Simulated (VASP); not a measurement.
# What spin-orbit coupling changes in Ga, part 4 of 4

Aim: run bands, DOS and a relaxation of Ga twice, without and with spin-orbit coupling. All runs use PBE. Left out of this account: 1 further run (fields: a reference on another mesh). The start is a cell from a database of measured crystal structures.

VASP 6.6.1, plane waves and PAW; the level of theory is named at each step.

Still holding for the runs below: The k-mesh is coarse for a metal. LASPH is switched on together with spin-orbit coupling, so the change from the scalar run holds both.

So far. Step 5 (Total and projected DOS (PBE + SOC)): The DOS at the Fermi level goes from 0.348 to 0.350 states/eV/cell, a number that is sensitive to the mesh. The run took 4.2 times the core time, with 64 spinor bands against 40. Of the states within 0.3 eV of the Fermi level, the largest shares in the PAW spheres are Ga p 40 % and Ga s 12 %. The rest lies in smaller channels or between the spheres. Step 6 (Full relaxation (PBE)): It ends with a largest force of 0.008 eV/Å and a pressure of -0.03 GPa.

### Step 7. Full relaxation (PBE + SOC)

This step: PBE, spin-orbit coupling; plane waves and PAW (Ga_d) (VASP 6.6.1).

The same relaxation with spinors and spin-orbit coupling.

Contents of INCAR:

```
SYSTEM = Ga
PREC = Accurate
ENCUT = 400
EDIFF = 1E-06
NELM = 100
ISMEAR = -1
SIGMA = 0.05
LREAL = .FALSE.
ALGO = Normal
GGA = PE
LNONCOLLINEAR = .TRUE.
MAGMOM = 0 0 0 0 0 0 0 0 0 0 0 0
NBANDS = 64
GGA_COMPAT = .FALSE.
LASPH = .TRUE.
LSORBIT = .TRUE.
LORBIT = 11
LWAVE = .FALSE.
LCHARG = .FALSE.
KPAR = 4
IBRION = 2
NSW = 60
ISIF = 3
EDIFFG = -0.01
```

Contents of POSCAR:

```
Ga
1.0
    2.2553500000     -3.8224000000      0.0000000000
    2.2553500000      3.8224000000      0.0000000000
    0.0000000000      0.0000000000      4.5167000000
Ga
4
Direct
    0.8475000000      0.1525000000      0.9215000000
    0.3475000000      0.6525000000      0.5785000000
    0.1525000000      0.8475000000      0.0785000000
    0.6525000000      0.3475000000      0.4215000000
```

Contents of KPOINTS:

```
Automatic mesh
0
Gamma
7 7 6
0 0 0
```

Potentials, in the order of the species: Ga_d (PBE family, release 64).

On the command line:

```console
mpirun -np 4 vasp_ncl
```

What it wrote:

```text
[... set-up lines as in an earlier step ...]
 entering main loop
       N       E                     dE             d eps       ncg     rms          rms(c)
[... 13 cycles as in an earlier step ...]
   1 F= -.11590008E+02 E0= -.11585943E+02  d E =-.115900E+02  mag=    -0.0000     0.0000    -0.0000
 curvature:   0.00 expect dE= 0.000E+00 dE for cont linesearch  0.000E+00
 trial: gam= 0.00000 g(F)=  0.366E-01 g(S)=  0.504E-01 ort = 0.000E+00 (trialstep = 0.100E+01)
 search vector abs. value=  0.870E-01
 bond charge predicted
       N       E                     dE             d eps       ncg     rms          rms(c)
DAV:   1    -0.122779295872E+02   -0.68792E+00   -0.18024E+01  8656   0.481E+01    0.522E+00
DAV:   2    -0.117907454429E+02    0.48718E+00   -0.26711E+00  8648   0.208E+01    0.230E+00
DAV:   3    -0.116446277886E+02    0.14612E+00   -0.22471E-01 11368   0.472E+00    0.645E-01
DAV:   4    -0.116288319228E+02    0.15796E-01   -0.55742E-02  9560   0.201E+00    0.954E-02
DAV:   5    -0.116289936380E+02   -0.16172E-03   -0.43473E-03  9176   0.738E-01    0.471E-02
DAV:   6    -0.116288895682E+02    0.10407E-03   -0.56037E-04  9088   0.262E-01    0.204E-02
DAV:   7    -0.116288692618E+02    0.20306E-04   -0.75187E-05 11536   0.809E-02    0.838E-03
DAV:   8    -0.116288700098E+02   -0.74798E-06   -0.14992E-05  9040   0.255E-02    0.486E-03
DAV:   9    -0.116288691213E+02    0.88854E-06   -0.39262E-06  9024   0.179E-02
   2 F= -.11628869E+02 E0= -.11624305E+02  d E =-.388607E-01  mag=     0.0000     0.0000    -0.0000
[... from here on, the cycles between the ionic steps are left out ...]
   3 F= -.11628923E+02 E0= -.11624360E+02  d E =-.389145E-01  mag=    -0.0000    -0.0000     0.0000
   4 F= -.11628943E+02 E0= -.11624382E+02  d E =-.389347E-01  mag=     0.0000     0.0000    -0.0000
   5 F= -.11630658E+02 E0= -.11626354E+02  d E =-.171528E-02  mag=     0.0000    -0.0000    -0.0000
   6 F= -.11631233E+02 E0= -.11627143E+02  d E =-.229021E-02  mag=    -0.0000     0.0000     0.0000
   7 F= -.11632092E+02 E0= -.11628317E+02  d E =-.859120E-03  mag=    -0.0000     0.0000     0.0000
   8 F= -.11632169E+02 E0= -.11628533E+02  d E =-.935356E-03  mag=     0.0000     0.0000    -0.0000
   9 F= -.11632172E+02 E0= -.11628510E+02  d E =-.938839E-03  mag=     0.0000     0.0000     0.0000
  10 F= -.11632171E+02 E0= -.11628523E+02  d E =-.937991E-03  mag=    -0.0000     0.0000     0.0000
  11 F= -.11632226E+02 E0= -.11628589E+02  d E =-.543626E-04  mag=     0.0000     0.0000     0.0000
  12 F= -.11632231E+02 E0= -.11628601E+02  d E =-.599288E-04  mag=     0.0000     0.0000     0.0000
  13 F= -.11632284E+02 E0= -.11628660E+02  d E =-.531368E-04  mag=    -0.0000     0.0000     0.0000
  14 F= -.11632297E+02 E0= -.11628676E+02  d E =-.661536E-04  mag=    -0.0000    -0.0000     0.0000
  15 F= -.11632317E+02 E0= -.11628700E+02  d E =-.862681E-04  mag=     0.0000     0.0000     0.0000
 curvature:  -1.43 expect dE=-0.819E-04 dE for cont linesearch -0.198E-05
 trial: gam= 0.96377 g(F)=  0.474E-05 g(S)=  0.524E-04 ort = 0.990E-05 (trialstep = 0.834E+00)
 search vector abs. value=  0.142E-03
 bond charge predicted
       N       E                     dE             d eps       ncg     rms          rms(c)
DAV:   1    -0.116327888680E+02   -0.47125E-03   -0.18874E-02  8272   0.130E+00    0.144E-01
DAV:   2    -0.116324389480E+02    0.34992E-03   -0.23324E-03  8520   0.619E-01    0.584E-02
DAV:   3    -0.116323587784E+02    0.80170E-04   -0.22740E-04 12696   0.121E-01    0.193E-02
DAV:   4    -0.116323451990E+02    0.13579E-04   -0.18920E-05  9952   0.328E-02    0.216E-03
DAV:   5    -0.116323451165E+02    0.82471E-07   -0.23406E-06  7936   0.172E-02
  16 F= -.11632345E+02 E0= -.11628748E+02  d E =-.276639E-04  mag=    -0.0000     0.0000     0.0000
 trial-energy change:   -0.000028  1 .order   -0.000043   -0.000056   -0.000031
 step:   1.9097(harm=  1.9097)  dis= 0.00200  next Energy=   -11.632381 (dE=-0.637E-04)
 reached required accuracy - stopping structural energy minimisation
```

Elapsed: 17 min, on 4 MPI ranks of AMD EPYC 7R43, shared host; peak memory 1.9 GiB.

Parts of OUTCAR (step 7):

```text
   NELECT =      52.0000    total number of electrons

 E-fermi :   4.8457

 k-point     1 :       0.0000    0.0000    0.0000
  band No.  band energies     occupation
    ...
     48       3.1855      1.00000
     49       3.2249      1.00000
     50       3.2249      1.00000
     51       4.0464      1.00000
     52       4.0464      1.00000
     53       5.6231      0.00000
     54       5.6231      0.00000
     55       5.8029      0.00000
     56       5.8029      0.00000
     57       5.9921      0.00000
    ...

  Total       -0.0056946     -0.0144599     -0.0248635      0.0000000      0.0000000      0.0000000
  in kB       -0.1132442     -0.2875535     -0.4944422      0.0000000      0.0000000      0.0000000
  external PRESSURE =      -0.2984133 kB  Pullay stress =       0.0000000 kB

 POSITION                                       TOTAL-FORCE (eV/Angst)
 -----------------------------------------------------------------------------------
      2.25322     -2.67060      4.23636         0.000000      0.003087     -0.005200
      2.25322      1.20691      2.67975         0.000000      0.003087      0.005200
      2.25322      2.67060      0.37438         0.000000     -0.003087      0.005200
      2.25322     -1.20691      1.93099         0.000000     -0.003087     -0.005200
 -----------------------------------------------------------------------------------
    total drift:                                0.000000     -0.000000     -0.000000

  FREE ENERGIE OF THE ION-ELECTRON SYSTEM (eV)
  ---------------------------------------------------
  free  energy   TOTEN  =       -11.6323451165 eV

  energy  without entropy=      -11.6251514100  energy(sigma->0) =      -11.62874826

 Spin-Orbit-Coupling matrix elements
 Ion:    1  E_soc:     -0.0117086
 Ion:    2  E_soc:     -0.0117086
 Ion:    3  E_soc:     -0.0117086
 Ion:    4  E_soc:     -0.0117086

 magnetization (x)
# of ion       s       p       d       tot
------------------------------------------
    1       -0.000  -0.000   0.000  -0.000
    2        0.000   0.000  -0.000   0.000
    3       -0.000  -0.000   0.000  -0.000
    4        0.000   0.000  -0.000   0.000
--------------------------------------------------
tot          0.000   0.000  -0.000  -0.000

[... 11 parts as in an earlier step ...]

[... 9 further parts left out ...]
```

CONTCAR:

```
Ga
   1.00000000000000
     2.2532209709609483   -3.8775178561813486    0.0000000000000000
     2.2532209709609483    3.8775178561813486   -0.0000000000000000
     0.0000000000000000   -0.0000000000000000    4.6107388962645119
  Ga
     4
Direct
     0.8443702046938331    0.1556297953061671    0.9188035627431494
     0.3443702046938330    0.6556297953061669    0.5811964372568506
     0.1556297953061671    0.8443702046938331    0.0811964372568506
     0.6556297953061669    0.3443702046938330    0.4188035627431495
```

Relaxation path:

| step | energy less that of the first step (eV) | largest force (eV/Å) | pressure (GPa) | volume (Å³) |
| --- | --- | --- | --- | --- |
| 1 | 0.0000 | 0.4355 | 1.97 | 77.88 |
| 2 | -0.0389 | 0.0023 | 0.16 | 80.60 |
| 3 | -0.0389 | 0.0081 | 0.13 | 80.54 |
| 4 | -0.0389 | 0.0148 | 0.16 | 80.49 |
| 5 | -0.0407 | 0.0245 | -0.10 | 80.77 |
| 6 | -0.0412 | 0.0344 | -0.27 | 81.03 |
| 7 | -0.0421 | 0.0175 | -0.08 | 80.70 |
| 8 | -0.0422 | 0.0138 | 0.05 | 80.54 |
| 9 | -0.0422 | 0.0148 | -0.03 | 80.58 |
| 10 | -0.0422 | 0.0141 | 0.04 | 80.56 |
| 11 | -0.0422 | 0.0118 | 0.02 | 80.59 |
| 12 | -0.0422 | 0.0135 | 0.00 | 80.61 |
| 13 | -0.0423 | 0.0071 | -0.07 | 80.63 |
| 14 | -0.0423 | 0.0064 | -0.15 | 80.63 |
| 15 | -0.0423 | 0.0050 | -0.07 | 80.64 |
| 16 | -0.0423 | 0.0060 | -0.03 | 80.57 |

| conventional cell, symmetrised | before | after | change |
| --- | --- | --- | --- |
| a (Å) | 4.511 | 4.506 | -0.1 % |
| b (Å) | 7.645 | 7.755 | +1.4 % |
| c (Å) | 4.517 | 4.611 | +2.1 % |
| volume (Å³/atom) | 19.47 | 20.14 | +3.5 % |

The atoms that moved most (Å, as changes of fractional coordinates times the final cell):

| atom | dx | dy | dz | length |
| --- | --- | --- | --- | --- |
| Ga1 | 0.000 | 0.024 | -0.012 | 0.027 |
| Ga3 | 0.000 | -0.024 | 0.012 | 0.027 |
| Ga2 | 0.000 | 0.024 | 0.012 | 0.027 |
| Ga4 | 0.000 | -0.024 | -0.012 | 0.027 |

The relaxed structure:

```xyz
4
Lattice="2.2532 -3.8775 0.0000 2.2532 3.8775 0.0000 0.0000 0.0000 4.6107" Properties=species:S:1:pos:R:3 pbc="T T T"
Ga    2.2532   -2.6706    4.2364
Ga    2.2532    1.2069    2.6797
Ga    2.2532    2.6706    0.3744
Ga    2.2532   -1.2069    1.9310
```

Numbers from this step:

| Property | Result |
| --- | --- |
| bands | 64 |
| free energy (TOTEN) | -11.63 eV |
| energy at zero smearing | -11.63 eV |
| Fermi energy | 4.846 eV |
| pressure | -0.02984 GPa |
| SCF cycles over all ionic steps | 93 |

On-site spin-orbit energy by atom:

| atom | on-site spin-orbit energy (eV) |
| --- | --- |
| Ga1 | -0.0117 |
| Ga2 | -0.0117 |
| Ga3 | -0.0117 |
| Ga4 | -0.0117 |

The cell ends at 20.14 Å³/atom, -0.1 % from the run without the coupling. The run took 4.4 times the core time, with 64 spinor bands against 32.

The cell grew by 3.5 % in volume. First to last step the energy falls by 0.042 eV; the largest move, 0.027 Å, is that of Ga1 and 3 other atoms alike.

### Step 8. Side by side

| quantity | without | with spin-orbit coupling |
| --- | --- | --- |
| gap (eV) | none | none |
| core minutes, bands | 6.8 | 26 |
| DOS at the Fermi level (states/eV/cell) | 0.348 | 0.350 |
| core minutes, DOS | 2.1 | 8.9 |
| relaxed volume (Å³/atom) | 20.16 | 20.14 |
| core minutes, relaxation | 16 | 69 |

### Step 9. Results

- gap (eV), without → with: none → none
- DOS at the Fermi level (states/eV/cell), without → with: 0.348 → 0.350
- relaxed volume (Å³/atom), without → with: 20.16 → 20.14

What this shows: Ga has no gap with or without spin-orbit coupling. The relaxed volume moves by -0.1 %. The spinor runs cost 3.9 to 4.4 times as much, on a shared host. The k-sampling is coarse for a metal, so the Fermi level, pressures and the shape of the cell carry errors.

[Lines on the potential files, build, host, timing and source positions are cut from VASP's logs without a mark.]

[Logs are printed without paths, hosts, clocks, repeated set-up lines and the standing remarks that a program may print on its own settings, such as how far it seeks lower states.]

[Hosts, paths, dates, database ids (printed as entryN), source tags and the programs' standing remarks are cut or masked in the printed files.]

[A measured line is paired with the nearest computed mode of its activity, which favours agreement.]

[In band tables of VASP the shares of atoms and orbitals are scaled to a sum of 1 inside the atoms' spheres.]
